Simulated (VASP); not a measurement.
# How U changes Ni3Se4 (Wilkmanite), part 2 of 3

Wanted: how far the results for Ni3Se4 (Wilkmanite) hang on the Hubbard correction. The start is a cell from a database of measured crystal structures.

VASP 6.6.1, plane waves and PAW; the level of theory is named at each step.

Still holding for the runs below: The k-mesh is coarse for a metal.

So far. Step 2 (Series over U, start order fm, U 0): Energy at zero smearing: -35.88211 eV.

### Step 3. Series over U, start order AFM, U 0

This step: PBEsol, spin-polarised from a ferrimagnetic start; plane waves and PAW (Se, Ni) (VASP 6.6.1).

File INCAR:

```
SYSTEM = Ni3Se4
PREC = Normal
ENCUT = 350
EDIFF = 1E-06
NELM = 150
ISMEAR = 0
SIGMA = 0.05
LREAL = .FALSE.
ALGO = Normal
GGA = PS
NBANDS = 38
ISPIN = 2
MAGMOM = 0 0 0 0 1 -1 1
LASPH = .TRUE.
LMAXMIX = 4
LORBIT = 11
LWAVE = .FALSE.
LCHARG = .FALSE.
KPAR = 2
AMIX = 0.2
BMIX = 1E-04
AMIX_MAG = 0.8
BMIX_MAG = 1E-04
NEDOS = 1200
```

File POSCAR:

```
Ni3Se4
1.0
    6.0708910180     -1.8165000000      0.0000000000
    6.0708910180      1.8165000000      0.0000000000
   -3.1519490422      0.0000000000      5.3277952984
Se Ni
4 3
Direct
    0.6246700000      0.6246700000      0.2913400000
    0.3753300000      0.3753300000      0.7086600000
    0.1246700000      0.1246700000      0.7913400000
    0.8753300000      0.8753300000      0.2086600000
    0.2500000000      0.2500000000      0.2500000000
    0.7500000000      0.7500000000      0.7500000000
    0.0000000000      0.0000000000      0.0000000000
```

File KPOINTS:

```
Automatic mesh
0
Gamma
5 5 3
0 0 0
```

Potentials, in the order of the species: Se and Ni (PBE family, release 64).

The run is started by

```bash
mpirun -np 2 vasp_std
```

What it wrote:

```text
[banner, memory and clock lines left out]
running    2 mpi-ranks, on    1 nodes
 distrk:  each k-point on    1 cores,    2 groups
 distr:  one band on    1 cores,    1 groups

 POSCAR found type information on POSCAR SeNi
 POSCAR found :  2 types and       7 ions
 [... a notice as in an earlier step ...]

 LDA part: xc-table for (Slater+PW92), standard interpolation
 POSCAR, INCAR and KPOINTS ok, starting setup
 FFT: planning ... GRIDC
 FFT: planning ... GRID_SOFT
 FFT: planning ... GRID
 WAVECAR not read
 entering main loop
       N       E                     dE             d eps       ncg     rms          rms(c)
DAV:   1     0.348202280918E+03    0.34820E+03   -0.17710E+04  3648   0.110E+03
DAV:   2    -0.309775267094E+01   -0.35130E+03   -0.33529E+03  3780   0.294E+02
DAV:   3    -0.382414187006E+02   -0.35144E+02   -0.33815E+02  4292   0.104E+02
DAV:   4    -0.394846163046E+02   -0.12432E+01   -0.12351E+01  4318   0.200E+01
DAV:   5    -0.395129412740E+02   -0.28325E-01   -0.28313E-01  4696   0.302E+00    0.222E+01
DAV:   6    -0.382039973257E+02    0.13089E+01   -0.26737E+01  4644   0.760E+01    0.194E+01
DAV:   7    -0.359595578845E+02    0.22444E+01   -0.60884E+00  4442   0.508E+01    0.958E+00
DAV:   8    -0.362804512909E+02   -0.32089E+00   -0.30619E+00  5192   0.295E+01    0.107E+01
DAV:   9    -0.360189364519E+02    0.26151E+00   -0.36688E+00  5608   0.264E+01    0.573E+00
DAV:  10    -0.359000215497E+02    0.11891E+00   -0.57508E-01  5352   0.108E+01    0.217E+00
DAV:  11    -0.358961339780E+02    0.38876E-02   -0.19390E-01  5352   0.658E+00    0.166E+00
DAV:  12    -0.358878941801E+02    0.82398E-02   -0.54803E-02  5436   0.334E+00    0.632E-01
DAV:  13    -0.358871529982E+02    0.74118E-03   -0.69498E-03  4608   0.706E-01    0.290E-01
DAV:  14    -0.358871971875E+02   -0.44189E-04   -0.21942E-03  5384   0.385E-01    0.151E-01
DAV:  15    -0.358872503410E+02   -0.53153E-04   -0.88002E-04  5578   0.294E-01    0.620E-02
DAV:  16    -0.358872906144E+02   -0.40273E-04   -0.28496E-04  5636   0.163E-01    0.301E-02
DAV:  17    -0.358872919713E+02   -0.13569E-05   -0.37328E-05  4698   0.622E-02    0.153E-02
DAV:  18    -0.358872919849E+02   -0.13652E-07   -0.11997E-05  4554   0.287E-02    0.884E-03
DAV:  19    -0.358872924739E+02   -0.48895E-06   -0.11097E-06  2298   0.114E-02
   1 F= -.35887292E+02 E0= -.35882181E+02  d E =-.102235E-01  mag=    -0.0721
```

It took 57 s on 2 MPI ranks of Intel Xeon Platinum 8488C (Sapphire Rapids), shared host; peak memory 0.45 GiB; 1.9 min of CPU time.

Parts of OUTCAR (step 3):

```text
The static configuration has the point symmetry C_2h.

 Found     24 irreducible k-points:

   NELECT =      54.0000    total number of electrons

 E-fermi :   6.3014

 spin component 1
 k-point     1 :       0.0000    0.0000    0.0000
  band No.  band energies     occupation
    ...
     22       5.4601      1.00000
     23       5.5330      1.00000
     24       5.5515      1.00000
     25       5.7490      1.00000
     26       6.1205      1.00000
     27       6.4826      0.00000
     28       6.8659      0.00000
     29       7.0936      0.00000
     30       7.7162      0.00000
     31       7.8198      0.00000
    ...

 k-point     2 :       0.2000    0.0000    0.0000
  band No.  band energies     occupation
    ...
     22       4.7897      1.00000
     23       4.9093      1.00000
     24       5.2063      1.00000
     25       5.5057      1.00000
     26       5.6289      1.00000
     27       6.6365      0.00000
     28       6.9900      0.00000
     29       7.2129      0.00000
     30       7.5968      0.00000
     31       7.9338      0.00000
    ...

 k-point     3 :       0.4000    0.0000    0.0000
  band No.  band energies     occupation
    ...
     24       5.0117      1.00000
     25       5.1410      1.00000
     26       5.3692      1.00000
     27       5.9070      1.00000
     28       6.2888      0.63942
     29       7.0025      0.00000
     30       7.1603      0.00000
     31       7.8141      0.00000
     32      11.3484      0.00000
     33      11.7723      0.00000
    ...

 k-point     4 :       0.2000    0.2000    0.0000
  band No.  band energies     occupation
    ...
     23       4.9856      1.00000
     24       5.6049      1.00000
     25       6.0853      1.00000
     26       6.1694      0.99991
     27       6.2996      0.52036
     28       6.9209      0.00000
     29       7.0772      0.00000
     30       7.7372      0.00000
     31       7.8172      0.00000
     32       9.7699      0.00000
    ...

  Total       -4.1348295     -2.5022447     -3.4484637      0.0000000      0.0000000     -0.2834901
  in kB      -56.3771112    -34.1173262    -47.0187282      0.0000000      0.0000000     -3.8652986
  external PRESSURE =     -45.8377219 kB  Pullay stress =       0.0000000 kB

 POSITION                                       TOTAL-FORCE (eV/Angst)
 -----------------------------------------------------------------------------------
      6.66632      0.00000      1.55220         0.351224      0.000000      0.420840
      2.32351      0.00000      3.77560        -0.351255      0.000000     -0.420835
     -0.98055      0.00000      4.21610         0.502041      0.000000     -0.028443
      9.97038      0.00000      1.11170        -0.502012      0.000000      0.028438
      2.24746      0.00000      1.33195         0.743047      0.000000     -0.366318
      6.74237      0.00000      3.99585        -0.743054      0.000000      0.366305
      0.00000      0.00000      0.00000         0.000010      0.000000      0.000012
 -----------------------------------------------------------------------------------
    total drift:                               -0.000009      0.000000      0.000015

  FREE ENERGIE OF THE ION-ELECTRON SYSTEM (eV)
  ---------------------------------------------------
  free  energy   TOTEN  =       -35.8872924739 eV

  energy  without entropy=      -35.8770689432  energy(sigma->0) =      -35.88218071

 magnetization (x)
# of ion       s       p       d       tot
------------------------------------------
    1       -0.001  -0.003  -0.000  -0.003
    2       -0.001  -0.003  -0.000  -0.003
    3       -0.001  -0.003  -0.000  -0.004
    4       -0.001  -0.003  -0.000  -0.004
    5       -0.000  -0.000  -0.023  -0.024
    6       -0.000  -0.000  -0.023  -0.024
    7       -0.000  -0.001  -0.002  -0.003
--------------------------------------------------
tot         -0.003  -0.012  -0.049  -0.064

[... 9 parts as in an earlier step ...]

[... 9 further parts left out ...]
```

This step gave:

* electronic cycles: 19
* Fermi energy: 6.301 eV
* moment of the cell, from the last line of the log: -0.0721 μB
* DOS at the Fermi level: 7.928 states/eV/cell

The density of states has structure finer than the step of the table below, so its rows give means over 1 eV, whole bins alone (the curve runs from -12.0 to 7.93 eV). Peaks (eV: height): total up -4.3: 5.67, -3.2: 4.70, -1.8: 12.6, -0.7: 5.54; total down -4.3: 5.91, -3.2: 4.89, -1.8: 12.5, -0.7: 5.57; Se p up -4.3: 1.76, -3.8: 1.32, -3.2: 1.23, 1.2: 1.50; Se p down -4.3: 1.82, -3.8: 1.28, -3.2: 1.25, 1.2: 1.44; Ni s up 4.5: 0.477, 4.8: 0.351, 5.1: 0.662, 5.8: 0.500.

Means over bins of 0.088 eV. The density of states by energy, zero at the Fermi level; means over each step; 7 of 10 lines; values in states/eV/cell:

| energy (eV) | total up | total down | Se p up | Se p down | Ni s up | Ni s down | Ni p up |
| --- | --- | --- | --- | --- | --- | --- | --- |
| -8 | 0 | 0 | 0 | 0 | 0 | 0 | 0 |
| -7 | 0.651 | 0.657 | 0.208 | 0.210 | 0.112 | 0.113 | 0.0193 |
| -6 | 1.84 | 1.84 | 0.616 | 0.616 | 0.178 | 0.177 | 0.0721 |
| -5 | 1.74 | 1.75 | 0.581 | 0.584 | 0.0780 | 0.0779 | 0.0855 |
| -4 | 3.90 | 3.93 | 1.19 | 1.19 | 0.0537 | 0.0536 | 0.171 |
| -3 | 3.67 | 3.66 | 0.830 | 0.820 | 0.0217 | 0.0214 | 0.110 |
| -2 | 6.02 | 6.07 | 0.230 | 0.229 | 0.0377 | 0.0385 | 0.0414 |
| -1 | 3.95 | 3.89 | 0.452 | 0.454 | 0.0340 | 0.0336 | 0.0809 |
| 0 | 2.44 | 2.44 | 0.653 | 0.659 | 0.0217 | 0.0219 | 0.0729 |
| 1 | 2.33 | 2.33 | 0.853 | 0.860 | 0.0184 | 0.0180 | 0.0403 |
| 2 | 0.464 | 0.435 | 0.186 | 0.175 | 0.00109 | 0.00102 | 0.00309 |
| 3 | 0.0180 | 0.0189 | 6.4e-4 | 6.8e-4 | 0.00453 | 0.00473 | 0.00109 |
| 4 | 0.714 | 0.723 | 0.0539 | 0.0545 | 0.181 | 0.182 | 0.0382 |
| 5 | 1.37 | 1.37 | 0.132 | 0.132 | 0.270 | 0.270 | 0.0845 |
| 6 | 1.58 | 1.59 | 0.179 | 0.179 | 0.205 | 0.205 | 0.130 |
| 7 | 2.01 | 2.01 | 0.167 | 0.167 | 0.0878 | 0.0875 | 0.285 |

Force by atom:

| atom | x (eV/Å) | y (eV/Å) | z (eV/Å) | size |
| --- | --- | --- | --- | --- |
| Se1 | 0.351 | 0.000 | 0.421 | 0.548 |
| Se2 | -0.351 | 0.000 | -0.421 | 0.548 |
| Se3 | 0.502 | 0.000 | -0.028 | 0.503 |
| Se4 | -0.502 | 0.000 | 0.028 | 0.503 |
| Ni5 | 0.743 | 0.000 | -0.366 | 0.828 |
| Ni6 | -0.743 | 0.000 | 0.366 | 0.828 |
| Ni7 | 0.000 | 0.000 | 0.000 | 0.000 |

Energy at zero smearing: -35.88218 eV.

### Step 4. Series over U, start order fm, U 1

This step: PBEsol, DFT+U (Ni d 1 eV), spin-polarised from a ferromagnetic start; plane waves and PAW (Se, Ni) (VASP 6.6.1).

INCAR: that of step 3 with these lines changed.

```diff
@@ -12,3 +12,9 @@
 ISPIN = 2
-MAGMOM = 0 0 0 0 1 -1 1
+MAGMOM = 0 0 0 0 1 1 1
+LDAU = .TRUE.
+LDAUTYPE = 2
+LDAUL = -1 2
+LDAUU = 0 1
+LDAUJ = 0 0
+LDAUPRINT = 1
 LASPH = .TRUE.
```

POSCAR is that of step 3.

KPOINTS is that of step 3.

The run is started by

```bash
mpirun -np 2 vasp_std
```

What it wrote:

```text
[... set-up lines as in an earlier step ...]
 entering main loop
       N       E                     dE             d eps       ncg     rms          rms(c)
DAV:   1     0.349372194597E+03    0.34937E+03   -0.17757E+04  3648   0.111E+03
DAV:   2    -0.574875332559E+00   -0.34995E+03   -0.33420E+03  3780   0.293E+02
DAV:   3    -0.355734079655E+02   -0.34999E+02   -0.33698E+02  4300   0.104E+02
DAV:   4    -0.367629956811E+02   -0.11896E+01   -0.11825E+01  4300   0.196E+01
[...]
DAV:  19    -0.340088452558E+02   -0.48839E-05   -0.28852E-05  5010   0.521E-02    0.808E-03
DAV:  20    -0.340088466371E+02   -0.13813E-05   -0.87044E-06  2818   0.294E-02    0.450E-03
DAV:  21    -0.340088470828E+02   -0.44571E-06   -0.44536E-06  2612   0.177E-02
   1 F= -.34008847E+02 E0= -.34005577E+02  d E =-.654090E-02  mag=     0.3466
```

The job ended after 64 s (2 MPI ranks; peak memory 0.45 GiB; 2.1 min of CPU time).

Parts of OUTCAR (step 4):

```text
  Total       -4.6202392     -3.0883489     -3.8587021      0.0000000      0.0000000     -0.1750571
  in kB      -62.9955222    -42.1086752    -52.6122011      0.0000000      0.0000000     -2.3868494
  external PRESSURE =     -52.5721328 kB  Pullay stress =       0.0000000 kB

 POSITION                                       TOTAL-FORCE (eV/Angst)
 -----------------------------------------------------------------------------------
      6.66632      0.00000      1.55220         0.356501     -0.000000      0.392189
      2.32351      0.00000      3.77560        -0.356501     -0.000000     -0.392189
     -0.98055      0.00000      4.21610         0.491502     -0.000000      0.009353
      9.97038      0.00000      1.11170        -0.491502     -0.000000     -0.009353
      2.24746      0.00000      1.33195         0.717071     -0.000000     -0.370479
      6.74237      0.00000      3.99585        -0.717071     -0.000000      0.370479
      0.00000      0.00000      0.00000        -0.000000      0.000000      0.000000
 -----------------------------------------------------------------------------------
    total drift:                                0.000000      0.000000      0.000000

  FREE ENERGIE OF THE ION-ELECTRON SYSTEM (eV)
  ---------------------------------------------------
  free  energy   TOTEN  =       -34.0088470828 eV

  energy  without entropy=      -34.0023061822  energy(sigma->0) =      -34.00557663

 magnetization (x)
# of ion       s       p       d       tot
------------------------------------------
    1        0.003   0.009   0.001   0.012
    2        0.003   0.009   0.001   0.012
    3        0.003   0.008   0.000   0.012
    4        0.003   0.008   0.000   0.012
    5        0.000   0.001   0.137   0.138
    6        0.000   0.001   0.137   0.138
    7        0.002   0.004  -0.022  -0.016
--------------------------------------------------
tot          0.014   0.040   0.254   0.308

[... 2 parts as in an earlier step ...]

[... 1 further part left out ...]
[key lines of the parts left out:]
E-fermi :   6.2525
```

The magnetic state follows from one typed start and may not be the lowest.

Spin moment in the PAW sphere by atom:

| atom | spin moment in the PAW sphere (μB) |
| --- | --- |
| Se1 | 0.012 |
| Se2 | 0.012 |
| Se3 | 0.012 |
| Se4 | 0.012 |
| Ni5 | 0.138 |
| Ni6 | 0.138 |
| Ni7 | -0.016 |

Energy at zero smearing: -34.00558 eV.

### Step 5. Series over U, start order AFM, U 1

This step: PBEsol, DFT+U (Ni d 1 eV), spin-polarised from a ferrimagnetic start; plane waves and PAW (Se, Ni) (VASP 6.6.1).

INCAR: that of step 4 with these lines changed.

```diff
@@ -12,3 +12,3 @@
 ISPIN = 2
-MAGMOM = 0 0 0 0 1 1 1
+MAGMOM = 0 0 0 0 1 -1 1
 LDAU = .TRUE.
```

POSCAR is that of step 4.

KPOINTS is that of step 4.

The run is started by

```bash
mpirun -np 2 vasp_std
```

What it wrote:

```text
[... set-up lines as in an earlier step ...]
 entering main loop
       N       E                     dE             d eps       ncg     rms          rms(c)
DAV:   1     0.349552396760E+03    0.34955E+03   -0.17782E+04  3648   0.111E+03
DAV:   2    -0.451656471429E+00   -0.35000E+03   -0.33433E+03  3780   0.293E+02
DAV:   3    -0.356165913116E+02   -0.35165E+02   -0.33894E+02  4300   0.104E+02
DAV:   4    -0.368095791887E+02   -0.11930E+01   -0.11864E+01  4322   0.197E+01
[...]
DAV:  19    -0.340088444933E+02   -0.62200E-05   -0.21784E-05  4724   0.380E-02    0.117E-02
DAV:  20    -0.340088464004E+02   -0.19071E-05   -0.29479E-05  3038   0.552E-02    0.445E-03
DAV:  21    -0.340088471028E+02   -0.70241E-06   -0.30799E-06  3364   0.163E-02
   1 F= -.34008847E+02 E0= -.34005577E+02  d E =-.653933E-02  mag=    -0.3467
```

The job ended after 65 s (2 MPI ranks; peak memory 0.45 GiB).

From OUTCAR (step 5):

```text
  Total       -4.6236881     -3.0912411     -3.8632626      0.0000000      0.0000000     -0.1745922
  in kB      -63.0425459    -42.1481086    -52.6743817      0.0000000      0.0000000     -2.3805108
  external PRESSURE =     -52.6216787 kB  Pullay stress =       0.0000000 kB

 POSITION                                       TOTAL-FORCE (eV/Angst)
 -----------------------------------------------------------------------------------
      6.66632      0.00000      1.55220         0.356214      0.000000      0.392222
      2.32351      0.00000      3.77560        -0.356250      0.000000     -0.392187
     -0.98055      0.00000      4.21610         0.491507      0.000000      0.009326
      9.97038      0.00000      1.11170        -0.491466      0.000000     -0.009350
      2.24746      0.00000      1.33195         0.717102      0.000000     -0.370543
      6.74237      0.00000      3.99585        -0.717097      0.000000      0.370525
      0.00000      0.00000      0.00000        -0.000011      0.000000      0.000007
 -----------------------------------------------------------------------------------
    total drift:                                0.000000      0.000000     -0.000022

  FREE ENERGIE OF THE ION-ELECTRON SYSTEM (eV)
  ---------------------------------------------------
  free  energy   TOTEN  =       -34.0088471028 eV

  energy  without entropy=      -34.0023077776  energy(sigma->0) =      -34.00557744

 magnetization (x)
# of ion       s       p       d       tot
------------------------------------------
    1       -0.003  -0.009  -0.001  -0.012
    2       -0.003  -0.009  -0.001  -0.012
    3       -0.003  -0.008  -0.000  -0.012
    4       -0.003  -0.008  -0.000  -0.012
    5       -0.000  -0.001  -0.137  -0.139
    6       -0.000  -0.001  -0.137  -0.138
    7       -0.002  -0.004   0.022   0.016
--------------------------------------------------
tot         -0.014  -0.040  -0.254  -0.308

[... 2 parts as in an earlier step ...]

[... 1 further part left out ...]
[key lines of the parts left out:]
E-fermi :   6.2524
```

Energy at zero smearing: -34.00558 eV.

The run ends at a pressure of -5.26 GPa, with forces up to 0.81 eV/Å.

### Step 6. Series over U, start order fm, U 2

This step: PBEsol, DFT+U (Ni d 2 eV), spin-polarised from a ferromagnetic start; plane waves and PAW (Se, Ni) (VASP 6.6.1).

INCAR: that of step 5 with these lines changed.

```diff
@@ -12,3 +12,3 @@
 ISPIN = 2
-MAGMOM = 0 0 0 0 1 -1 1
+MAGMOM = 0 0 0 0 1 1 1
 LDAU = .TRUE.
@@ -16,3 +16,3 @@
 LDAUL = -1 2
-LDAUU = 0 1
+LDAUU = 0 2
 LDAUJ = 0 0
```

POSCAR is that of step 5.

KPOINTS is that of step 5.

The run is started by

```bash
mpirun -np 2 vasp_std
```

What it wrote:

```text
[... set-up lines as in an earlier step ...]
 entering main loop
       N       E                     dE             d eps       ncg     rms          rms(c)
DAV:   1     0.350610923799E+03    0.35061E+03   -0.17830E+04  3648   0.111E+03
DAV:   2     0.192151473794E+01   -0.34869E+03   -0.33328E+03  3792   0.293E+02
DAV:   3    -0.330707174288E+02   -0.34992E+02   -0.33753E+02  4278   0.105E+02
DAV:   4    -0.342182746159E+02   -0.11476E+01   -0.11406E+01  4294   0.193E+01
[...]
DAV:  22    -0.321900412758E+02   -0.43559E-05   -0.16522E-04  5114   0.155E-01    0.591E-03
DAV:  23    -0.321900433305E+02   -0.20548E-05   -0.48097E-05  3520   0.824E-02    0.370E-03
DAV:  24    -0.321900439567E+02   -0.62617E-06   -0.26415E-06  2348   0.186E-02
   1 F= -.32190044E+02 E0= -.32186932E+02  d E =-.622453E-02  mag=     0.4865
```

Wall time 74 s (2 MPI ranks); peak memory 0.45 GiB.

From OUTCAR (step 6):

```text
  Total       -4.8440143     -3.5216744     -4.1016068      0.0000000      0.0000000     -0.1356377
  in kB      -66.0466251    -48.0169337    -55.9241303      0.0000000      0.0000000     -1.8493779
  external PRESSURE =     -56.6625630 kB  Pullay stress =       0.0000000 kB

 POSITION                                       TOTAL-FORCE (eV/Angst)
 -----------------------------------------------------------------------------------
      6.66632      0.00000      1.55220         0.341527      0.000000      0.358747
      2.32351      0.00000      3.77560        -0.341527      0.000000     -0.358747
     -0.98055      0.00000      4.21610         0.471894      0.000000      0.045695
      9.97038      0.00000      1.11170        -0.471894      0.000000     -0.045695
      2.24746      0.00000      1.33195         0.679849      0.000000     -0.374690
      6.74237      0.00000      3.99585        -0.679849      0.000000      0.374690
      0.00000      0.00000      0.00000        -0.000000      0.000000      0.000000
 -----------------------------------------------------------------------------------
    total drift:                                0.000000      0.000000      0.000000

  FREE ENERGIE OF THE ION-ELECTRON SYSTEM (eV)
  ---------------------------------------------------
  free  energy   TOTEN  =       -32.1900439567 eV

  energy  without entropy=      -32.1838194258  energy(sigma->0) =      -32.18693169

 magnetization (x)
# of ion       s       p       d       tot
------------------------------------------
    1        0.003  -0.000   0.001   0.003
    2        0.003  -0.000   0.001   0.003
    3        0.005  -0.004   0.001   0.002
    4        0.005  -0.004   0.001   0.002
    5       -0.000  -0.001   0.328   0.327
    6       -0.000  -0.001   0.328   0.327
    7        0.004   0.006  -0.226  -0.215
--------------------------------------------------
tot          0.020  -0.005   0.434   0.449

[... 2 parts as in an earlier step ...]

[... 1 further part left out ...]
[key lines of the parts left out:]
E-fermi :   6.2072
```

Spin moment in the PAW sphere by atom:

| atom | spin moment in the PAW sphere (μB) |
| --- | --- |
| Se1 | 0.003 |
| Se2 | 0.003 |
| Se3 | 0.002 |
| Se4 | 0.002 |
| Ni5 | 0.327 |
| Ni6 | 0.327 |
| Ni7 | -0.215 |

Energy at zero smearing: -32.18693 eV.

The run ends at a pressure of -5.67 GPa, with forces up to 0.78 eV/Å.

[end of part 2 of 3]

[Lines on the potential files, build, host, timing and source positions are cut from VASP's logs without a mark.]

[Logs are printed without paths, hosts, clocks, repeated set-up lines and the standing remarks that a program may print on its own settings, such as how far it seeks lower states.]

[Hosts, paths, dates, database ids (printed as entryN), source tags and the programs' standing remarks are cut or masked in the printed files.]

[Runs that stopped without an error message from VASP are left out.]

[In band tables of VASP the shares of atoms and orbitals are scaled to a sum of 1 inside the atoms' spheres.]
